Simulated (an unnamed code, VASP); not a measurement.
**BeS in two plane-wave programs**

Wanted: the spread between two codes on one cell, functional and k mesh. The cell is a member of a volume series, scaled by 0.985 from a relaxed one, so a pressure remains.

Main program and level: unnamed code; plane waves, with VASP 6.6.1 beside it; single point at LDA.

## Step 1: Set-up

Symmetry: F-43m, No. 216, cubic system. The conventional cell has a = 4.773 Å, b = 4.773 Å, c = 4.773 Å, α = 90.00°, β = 90.00°, γ = 90.00°. Nearest to S lie 4 Be at 2.07 Å. Nearest to Be lie 4 S at 2.07 Å. Farther neighbours and most contacts between anions are not listed.

As a file:

```xyz
2
Lattice="0.0000 2.3863 2.3863 2.3863 0.0000 2.3863 2.3863 2.3863 0.0000" Properties=species:S:1:pos:R:3 pbc="T T T"
S     1.1931    1.1931    1.1931
Be    0.0000    0.0000    0.0000
```

## Step 2: VASP: single point, LDA

With cell and atoms fixed, the geometry can't cause a difference; cores, projectors, grids and the points listed under the comparison can.

Lines of VASP's logs that name or quote its potential files are left out.

The input asks for a relaxation, which ended at its first step since no free force or stress exceeded the threshold; so it serves as a single point.

The input, INCAR:

```
SYSTEM = BeS
PREC = Accurate
ENCUT = 500
EDIFF = 1E-06
NELM = 100
ISMEAR = 0
SIGMA = 0.03
LREAL = .FALSE.
ALGO = Normal
GGA = CA
NBANDS = 10
LORBIT = 11
LWAVE = .FALSE.
LCHARG = .FALSE.
KPAR = 4
IBRION = 2
NSW = 30
ISIF = 4
EDIFFG = -0.01
```

The input, POSCAR:

```
BeS
1.0
    0.0000000000      2.3862734438      2.3862734438
    2.3862734438      0.0000000000      2.3862734438
    2.3862734438      2.3862734438      0.0000000000
S Be
1 1
Direct
    0.2500000000      0.2500000000      0.2500000000
    0.0000000000      0.0000000000      0.0000000000
```

The input, KPOINTS:

```
Automatic mesh
0
Gamma
8 8 8
0 0 0
```

PAW data sets: S and Be (LDA family, release 64).

Run with:

```console
> mpirun -np 4 vasp_std
```

Numbers of over 12 decimals in the logs are rounded to 6 here.

The program printed:

```text
[banner, memory and clock lines left out]
running    4 mpi-ranks, on    1 nodes
 distrk:  each k-point on    1 cores,    4 groups
 distr:  one band on    1 cores,    1 groups

 POSCAR found type information on POSCAR S Be
 POSCAR found :  2 types and       2 ions
 LDA part: xc-table for (Slater(with rela. corr.)+CA(PZ))
 , standard interpolation
 POSCAR, INCAR and KPOINTS ok, starting setup
 FFT: planning ... GRIDC
 FFT: planning ... GRID_SOFT
 FFT: planning ... GRID
 WAVECAR not read
 entering main loop
       N       E                     dE             d eps       ncg     rms          rms(c)
DAV:   1     0.167459734807E+02    0.16746E+02   -0.38214E+03   580   0.669E+02
DAV:   2    -0.105494954293E+02   -0.27295E+02   -0.26779E+02   798   0.112E+02
DAV:   3    -0.114096346433E+02   -0.86014E+00   -0.85930E+00   738   0.213E+01
DAV:   4    -0.114139115542E+02   -0.42769E-02   -0.42764E-02   724   0.169E+00
DAV:   5    -0.114139400211E+02   -0.28467E-04   -0.28467E-04   732   0.132E-01    0.612E+00
DAV:   6    -0.112170227909E+02    0.19692E+00   -0.14075E-01   646   0.186E+00    0.401E+00
DAV:   7    -0.111402483019E+02    0.76774E-01   -0.17596E-01   650   0.212E+00    0.799E-01
DAV:   8    -0.111399880409E+02    0.26026E-03   -0.70448E-03   670   0.516E-01    0.184E-01
DAV:   9    -0.111399475017E+02    0.40539E-04   -0.25246E-04   720   0.109E-01    0.728E-02
DAV:  10    -0.111399448469E+02    0.26548E-05   -0.19407E-05   676   0.230E-02    0.121E-02
DAV:  11    -0.111399462615E+02   -0.14146E-05   -0.15012E-06   626   0.903E-03    0.779E-03
DAV:  12    -0.111399462530E+02    0.85166E-08   -0.36017E-08   340   0.129E-03
   1 F= -.11139946E+02 E0= -.11139946E+02  d E =-.111399E+02
 curvature:   0.00 expect dE= 0.000E+00 dE for cont linesearch  0.000E+00
 trial: gam= 0.00000 g(F)=  0.122E-48 g(S)=  0.519E-33 ort = 0.000E+00 (trialstep = 0.100E+01)
 search vector abs. value=  0.100E-09
 reached required accuracy - stopping structural energy minimisation
```

Hardware: 4 MPI ranks of AMD EPYC 9R14 (Zen 4), shared host.

Parts of OUTCAR (step 2):

```text
ion  position               nearest neighbor table
   1  0.250  0.250  0.250-   2 2.07   2 2.07   2 2.07   2 2.07
   2  0.000  0.000  0.000-   1 2.07   1 2.07   1 2.07   1 2.07

  LATTYP: Found a face centered cubic cell.
 ALAT       =     4.7725468876

 Subroutine GETGRP returns: Found 24 space group operations
 (whereof 24 operations were pure point group operations)

The static configuration has the point symmetry T_d .

 Found     29 irreducible k-points:

   k-points           NKPTS =     29   k-points in BZ     NKDIM =     29   number of bands    NBANDS=     10

   dimension x,y,z NGX =    28 NGY =   28 NGZ =   28
   dimension x,y,z NGXF=    56 NGYF=   56 NGZF=   56

   ENCUT  =  500.0 eV  36.75 Ry    6.06 a.u.   6.15  6.15  6.15*2*pi/ulx,y,z

   NELECT =       8.0000    total number of electrons

 k-points in reciprocal lattice and weights: Automatic mesh
   0.00000000  0.00000000  0.00000000       0.002
   0.12500000  0.00000000  0.00000000       0.016
   0.25000000  0.00000000  0.00000000       0.016
   0.37500000  0.00000000  0.00000000       0.016
   0.50000000  0.00000000  0.00000000       0.008
   0.12500000  0.12500000  0.00000000       0.012
   0.25000000  0.12500000  0.00000000       0.047
   0.37500000  0.12500000  0.00000000       0.047
   0.50000000  0.12500000  0.00000000       0.047
[...]
-0.37500000  0.50000000  0.12500000       0.023
  -0.25000000  0.50000000  0.25000000       0.012

 average (electrostatic) potential at core
       1 -86.3133       2 -31.2344

 E-fermi :   4.7527

 k-point     1 :       0.0000    0.0000    0.0000
  band No.  band energies     occupation
      1      -9.4467      2.00000
      2       4.5424      2.00000
      3       4.5424      2.00000
      4       4.5424      2.00000
      5      10.0619      0.00000
      6      10.0619      0.00000
      7      10.0619      0.00000
      8      10.6328      0.00000
      9      17.4522      0.00000
    ...

 k-point     2 :       0.1250    0.0000    0.0000
  band No.  band energies     occupation
      1      -9.2566      2.00000
      2       3.2651      2.00000
      3       4.3228      2.00000
      4       4.3228      2.00000
      5      10.0889      0.00000
      6      10.4440      0.00000
      7      10.4440      0.00000
      8      11.9017      0.00000
      9      16.6902      0.00000
    ...

 k-point     3 :       0.2500    0.0000    0.0000
  band No.  band energies     occupation
      1      -8.7285      2.00000
      2       1.0386      2.00000
      3       3.8925      2.00000
      4       3.8925      2.00000
      5      10.0991      0.00000
      6      11.0115      0.00000
      7      11.0115      0.00000
      8      14.0052      0.00000
      9      16.4307      0.00000
    ...

  Total        0.2700174      0.2700174      0.2700174      0.0000000     -0.0000000     -0.0000000
  in kB       15.9188495     15.9188495     15.9188495      0.0000000     -0.0000000     -0.0000000
  external PRESSURE =      15.9188495 kB  Pullay stress =       0.0000000 kB

  energy-cutoff  :      500.00
  volume of cell :       27.18
      direct lattice vectors                 reciprocal lattice vectors
     0.000000000  2.386273444  2.386273444    -0.209531729  0.209531729  0.209531729
     2.386273444  0.000000000  2.386273444     0.209531729 -0.209531729  0.209531729
     2.386273444  2.386273444  0.000000000     0.209531729  0.209531729 -0.209531729

 POSITION                                       TOTAL-FORCE (eV/Angst)
 -----------------------------------------------------------------------------------
      1.19314      1.19314      1.19314        -0.000000     -0.000000     -0.000000
      0.00000      0.00000      0.00000         0.000000      0.000000      0.000000
 -----------------------------------------------------------------------------------
    total drift:                               -0.000000     -0.000000     -0.000000

  FREE ENERGIE OF THE ION-ELECTRON SYSTEM (eV)
  ---------------------------------------------------
  free  energy   TOTEN  =       -11.1399462530 eV

  energy  without entropy=      -11.1399462530  energy(sigma->0) =      -11.13994625

 reached required accuracy - stopping structural energy minimisation

 total charge
# of ion       s       p       d       tot
------------------------------------------
    1        1.304   2.544   0.000   3.848
    2        0.401   0.710   0.000   1.111
--------------------------------------------------
tot          1.705   3.254   0.000   4.959

[... 3 further parts left out ...]
```

CONTCAR:

```
BeS
   1.00000000000000
     0.0000000000000000    2.3862734437999999    2.3862734437999999
     2.3862734437999999    0.0000000000000000    2.3862734437999999
     2.3862734437999999    2.3862734437999999    0.0000000000000000
  S               Be
     1     1
Direct
     0.2500000000000000    0.2500000000000000    0.2500000000000000
     0.0000000000000000    0.0000000000000000    0.0000000000000000
```

The gap is read on the k-mesh alone, so it is an upper bound where the band edges lie off the mesh. The run keeps the 24 symmetry operations of its start, so it cannot find a distortion of lower symmetry.

## Step 3: unnamed code: single point, LDA

The unnamed code runs on its default PAW (the set named soft_2) files.

The same cell, functional (in two slightly different forms), mesh and smearing now go to the unnamed code, which takes its cutoff from its data sets.

The input, input.yaml:

```yaml
crystal:
  lattice:
    - [0.0, 2.38627344, 2.38627344]
    - [2.38627344, 0.0, 2.38627344]
    - [2.38627344, 2.38627344, 0.0]
  atoms:
    - { symbol: S, position: [0.25, 0.25, 0.25] }
    - { symbol: Be, position: [0.0, 0.0, 0.0] }
hamiltonian:
  xc: lda
  pseudopotentials: { kind: paw }
kpoints:
  mp_grid: { grid: [8, 8, 8] }
scf:
  occupations: { method: gaussian, width: 0.03 }
  n_extra_bands: 4
output:
  forces: true
  stress: true
  eigenvalues: true
```

Run with:

```console
> dft run input.yaml --threads 2 --pin off --max-ram 4608MiB --backend cpu --events-out ev --progress --plain --runs-dir out
```

The program printed:

```text
scf.n_extra_bands = 4 over 4 filled bands (N_el = 8.0): the run solves 8 bands
Engine: dft, aarch64-unknown-linux-gnu
Pseudopotentials: kind: paw
Pseudopotential: S, paw, valence charge 6, recommended cutoff 420 eV (normal), S.paw
Pseudopotential: Be, paw, valence charge 2, recommended cutoff 420 eV (normal), Be.paw
Functional definition: SPW92
  exchange = slater_x
  correlation = pw_c
Crystal: 2 atoms, lattice volume = 27.176 Å³
Basis set: ecut = 420 eV, 531 PW (Γ)
Bands: 8, of which v1, the nominal top of the filled ones, is band 4 counted from 1 (3 counted from 0)
Symmetry: 24 space group operations
Space group: F-43m (ITA 216), of the structure as read, at distance tolerance 3.0e-5 Å
k-points: 29 of 512 (time reversal used)
Non-local potential: S, projectors of the file, l = 0: 2, l = 1: 2, l = 2: 2
Non-local potential: Be, projectors of the file, l = 0: 2, l = 1: 2, l = 2: 1
PAW form: soft (Blöchl's): semilocal exchange-correlation on the pseudo side does not see the compensation charge
PAW frozen core: S, regenerated for the run's functional, and the local potential with it (the file was generated under x = pbe(κ = 0.804, μ = 0.219515), c = pbe(β = 0.066725))
PAW frozen core: Be, regenerated for the run's functional, and the local potential with it (the file was generated under x = pbe(κ = 0.804, μ = 0.219515), c = pbe(β = 0.066725))
PAW one-centre angular grid: S, 110 points (default); XC on 64 Gauss nodes
PAW one-centre angular grid: Be, 110 points (default); XC on 64 Gauss nodes
Initial density: superposition of atomic densities (neutral atoms: chi_scale 0, normalization atom), corrected by the library's trained network
Initial wavefunctions: pseudopotential atomic-orbital guess
Functional: x = slater, c = lda
SCF iter   1: F=—  HF=-960.017945 eV  |F-HF|=—  |Δ(HF+E_count)|=         —  Δρ=4.69e-3  dr2=3.63e-3  ethr=1.77e-3  ⟨swp⟩=5.5  Hψ=1937  notcnv=0
preconditioner: auto → none  [insulator: Δε(μ)=2.765 eV  Ē_g=12.935 eV  σ=0.030 eV  W_gap=1.00  n_scr=0 (ndim 8)  ℏωp=20.1 eV  f_vac=0.000  D(μ)=0.00/eV (n_scr^D=0)  ε∞_Penn≈3.4]
SCF iter   2: F=—  HF=-960.017098 eV  |F-HF|=—  |Δ(HF+E_count)|=   8.46e-4  Δρ=2.23e-3  dr2=7.60e-4  ethr=4.54e-5  ⟨swp⟩=1.1  Hψ=466  notcnv=0
SCF iter   3: F=—  HF=-960.016928 eV  |F-HF|=—  |Δ(HF+E_count)|=   1.70e-4  Δρ=3.37e-4  dr2=3.84e-5  ethr=9.50e-6  ⟨swp⟩=1.5  Hψ=258  notcnv=0
SCF iter   4: F=—  HF=-960.016915 eV  |F-HF|=—  |Δ(HF+E_count)|=   1.31e-5  Δρ=5.53e-5  dr2=5.43e-7  ethr=4.79e-7  ⟨swp⟩=2.3  Hψ=332  notcnv=0
iter 5 did not close the SCF: its close was put off for the readings that it lacked (scf_convergence_deferred on its scf_iter line)
SCF iter   5: F=-960.016915 eV  HF=-960.016915 eV  |F-HF|=8.96e-9  |Δ(HF+E_count)|=   3.33e-8  Δρ=1.03e-5  dr2=2.11e-8  ethr=6.79e-9  ⟨swp⟩=1.6  Hψ=253  notcnv=0
SCF iter   6: F=-960.016915 eV  HF=-960.016915 eV  |F-HF|=1.79e-9  |Δ(HF+E_count)|=  9.42e-10  Δρ=2.69e-6  dr2=2.51e-9  ethr=2.64e-10  ⟨swp⟩=2.4  Hψ=803  notcnv=0
SCF 1 converged in 6 iterations: F = -960.016915 eV  dr2 = 2.51e-9
  greatest PAW one-centre occupation: 0.839 electrons in one spin orbital (limit 2), on the S atom at site 0 (counted from 0), in its partial waves of l = 0
SCF converged after 6 iterations
Free energy (F): -960.016915 eV
Harris-Foulkes:  -960.016915 eV  (|F-HF|=1.79e-9)
Internal energy: -960.016915 eV  (E = F + TS)
E sigma→0 (E₀):  -960.016915 eV
Fermi energy:    7.128486 eV
--- Per-component energies (eV) ---
  E_band       = 3.145747
  E_kinetic    = 130.199054
  E_local      = -111.577375  (includes V_loc(G=0)·N_el)
  E_nonlocal   = 34.159222
  E_hartree    = 33.743931
  E_xc         = -116.930750
  E_vxc        = -109.955220  (∫ρ·V_xc dr)
  E_paw        = -624.092113  (= ΣΔE_a)
  E_vpaw       = -7.168048  (= ΣTr[D̂ρ^β])
  E_aug_tail   = 0.000001  (compensation charges beyond the density's cutoff)
  E_ewald      = -305.702370
  E_core_change = 0.183485  (= ΣΔE_core)
  E_smearing   = -0.000000  (= −TS)
  E_closure    = 0.000000  (closes the sum)
  Σ components = -960.016915   (vs F -960.016915, Δ=0.00e0)
--- Forces (eV/Å), atoms counted from 1 ---
  atom   1  S      0.00000000     0.00000000    -0.00000000
  atom   2  Be     0.00000000    -0.00000000     0.00000000
  max |Σ_I F_I| component: 3.84e-16 eV/Å
--- Stress (GPa, compression-positive) ---
        1.568171      -0.000000      -0.000000
        0.000000       1.568171       0.000000
       -0.000000       0.000000       1.568171
  P = ⅓ Tr σ = 1.5682 GPa (15.682 kbar)
--- Band table (eV; the first three rows and the last of 29) ---
  k-point 0: bands = ["-8.2688", "5.7335", "5.7335", "5.7335", "11.2249", "11.2249", "11.2249", "11.8046"]
  k-point 1: bands = ["-8.0790", "4.4555", "5.5141", "5.5141", "11.2539", "11.6049", "11.6049", "13.0696"]
  k-point 2: bands = ["-7.5520", "2.2293", "5.0840", "5.0840", "11.2630", "12.1687", "12.1687", "15.1736"]
  k-point 28: bands = ["-5.8456", "1.3013", "1.5419", "2.0859", "12.0701", "13.5901", "14.1583", "14.7621"]
```

Elapsed: 0.9 s, on 2 threads of Arm Neoverse N1, shared host; peak memory 0.25 GiB.

In the SCF lines HF is the Harris–Foulkes energy and dr2 the Hartree energy of the density residual, in eV; the loop may stop once dr2 is under the threshold and the program's other checks hold. Hψ counts applications of the Hamiltonian.

The run ends at a pressure of 1.57 GPa.

## Step 4: Side by side

Known differences besides the PAW data sets themselves: the two LDA forms differ slightly; the cutoff is 420 eV in the unnamed code and 500 eV in VASP; the unnamed code makes its cores anew for this functional, VASP keeps those of its LDA data sets. Total energies have different zeros and are not compared.

The two programs side by side:

| quantity | unnamed code | VASP | difference |
| --- | --- | --- | --- |
| pressure (GPa) | 1.57 | 1.59 | -0.02 |
| gap on the k mesh (eV) | 2.790 | 2.797 | -0.007 |

The unnamed code's pressure holds a Pulay correction of 0.02 GPa; VASP's holds none.

## Step 5: Looking for the cause

An all-electron run, which needs no data sets, serves as referee.

| run | difference in gap on the k mesh (eV) |
| --- | --- |
| as above | -0.0067 |
| unnamed code's all-electron LAPW method | -0.0056 |

The further unnamed-code run took 4.6 s on 2 threads of Arm Neoverse N1, shared host.

## Step 6: unnamed code: single point, LDA

With cell and atoms fixed, the geometry can't cause a difference; cores, projectors, grids and the points listed under the comparison can. The cell compared in this pair holds 28.00 Å³, against 27.18 Å³ for the pair before.

The cell is a member of a volume series, scaled by 1.015 from a relaxed one, so a pressure remains.

input.yaml, the sections that differ from step 3:

```yaml
crystal:
  lattice:
    - [0.0, 2.4102577, 2.4102577]
    - [2.4102577, 0.0, 2.4102577]
    - [2.4102577, 2.4102577, 0.0]
  atoms:
    - { symbol: S, position: [0.25, 0.25, 0.25] }
    - { symbol: Be, position: [0.0, 0.0, 0.0] }
# hamiltonian, kpoints, scf, output: as in step 3
```

The program printed:

```text
[...]
Crystal: 2 atoms, lattice volume = 28.004 Å³
Basis set: ecut = 420 eV, 537 PW (Γ)
Bands: 8, of which v1, the nominal top of the filled ones, is band 4 counted from 1 (3 counted from 0)
Symmetry: 24 space group operations
[...]
k-points: 29 of 512 (time reversal used)
[...]
Free energy (F): -960.016910 eV
[...]
Internal energy: -960.016910 eV  (E = F + TS)
E sigma→0 (E₀):  -960.016910 eV
Fermi energy:    6.806040 eV
[...]
--- Stress (GPa, compression-positive) ---
       -1.497014      -0.000000      -0.000000
        0.000000      -1.497014       0.000000
       -0.000000       0.000000      -1.497014
  P = ⅓ Tr σ = -1.4970 GPa (-14.970 kbar)
--- Band table (eV; the first three rows and the last of 29) ---
[...]
[key lines of the parts left out:]
SCF converged after 6 iterations
```

Run time: 0.96 s. Hardware: 2 threads; peak memory 0.25 GiB; 1.5 s of CPU time.

The run ends at a pressure of -1.50 GPa.

## Step 7: VASP: single point, LDA

The same cell, functional (in two slightly different forms), mesh and smearing now go to VASP, with its own data sets and cutoff.

The input asks for a relaxation, which ended at its first step since no free force or stress exceeded the threshold; so it serves as a single point.

INCAR is that of step 2.

The input, POSCAR:

```
BeS
1.0
    0.0000000000      2.4102576985      2.4102576985
    2.4102576985      0.0000000000      2.4102576985
    2.4102576985      2.4102576985      0.0000000000
S Be
1 1
Direct
    0.2500000000      0.2500000000      0.2500000000
    0.0000000000      0.0000000000      0.0000000000
```

KPOINTS is that of step 2.

Run with:

```console
> mpirun -np 4 vasp_std
```

The program printed:

```text
[... set-up lines as in an earlier step ...]
 entering main loop
       N       E                     dE             d eps       ncg     rms          rms(c)
DAV:   1     0.170780223700E+02    0.17078E+02   -0.37595E+03   580   0.662E+02
DAV:   2    -0.104829063710E+02   -0.27561E+02   -0.25936E+02   806   0.110E+02
DAV:   3    -0.113876470528E+02   -0.90474E+00   -0.90350E+00   700   0.215E+01
DAV:   4    -0.113929506389E+02   -0.53036E-02   -0.53028E-02   776   0.190E+00
[...]
DAV:  10    -0.111403725764E+02    0.23087E-05   -0.23424E-05   692   0.241E-02    0.120E-02
DAV:  11    -0.111403739798E+02   -0.14033E-05   -0.19822E-06   626   0.977E-03    0.667E-03
DAV:  12    -0.111403739861E+02   -0.63703E-08   -0.38104E-08   346   0.147E-03
   1 F= -.11140374E+02 E0= -.11140374E+02  d E =-.111404E+02
[...]
reached required accuracy - stopping structural energy minimisation
```

Parts of OUTCAR (step 7):

```text
  Total       -0.2575919     -0.2575919     -0.2575919      0.0000000     -0.0000000     -0.0000000
  in kB      -14.7374527    -14.7374527    -14.7374527      0.0000000     -0.0000000     -0.0000000
  external PRESSURE =     -14.7374527 kB  Pullay stress =       0.0000000 kB

 POSITION                                       TOTAL-FORCE (eV/Angst)
 -----------------------------------------------------------------------------------
      1.20513      1.20513      1.20513        -0.000000     -0.000000     -0.000000
      0.00000      0.00000      0.00000         0.000000      0.000000      0.000000
 -----------------------------------------------------------------------------------
    total drift:                                0.000000      0.000000      0.000000

  FREE ENERGIE OF THE ION-ELECTRON SYSTEM (eV)
  ---------------------------------------------------
  free  energy   TOTEN  =       -11.1403739861 eV

  energy  without entropy=      -11.1403739861  energy(sigma->0) =      -11.14037399

[... 2 parts as in an earlier step ...]

[... 2 further parts left out ...]
[key lines of the parts left out:]
E-fermi :   4.3803
```

## Step 8: Side by side

The two programs side by side:

| quantity | unnamed code | VASP | difference |
| --- | --- | --- | --- |
| pressure (GPa) | -1.50 | -1.47 | -0.02 |
| gap on the k mesh (eV) | 2.858 | 2.865 | -0.007 |

The unnamed code's pressure holds a Pulay correction of 0.01 GPa; VASP's holds none.

[end of part 1 of 2]

[Lines on the potential files, build, host, timing and source positions are cut from VASP's logs without a mark.]

[Logs are printed without paths, hosts, clocks, repeated set-up lines and the standing remarks that a program may print on its own settings, such as how far it seeks lower states.]

[Hosts, paths, dates, database ids (printed as entryN), source tags and the programs' standing remarks are cut or masked in the printed files.]
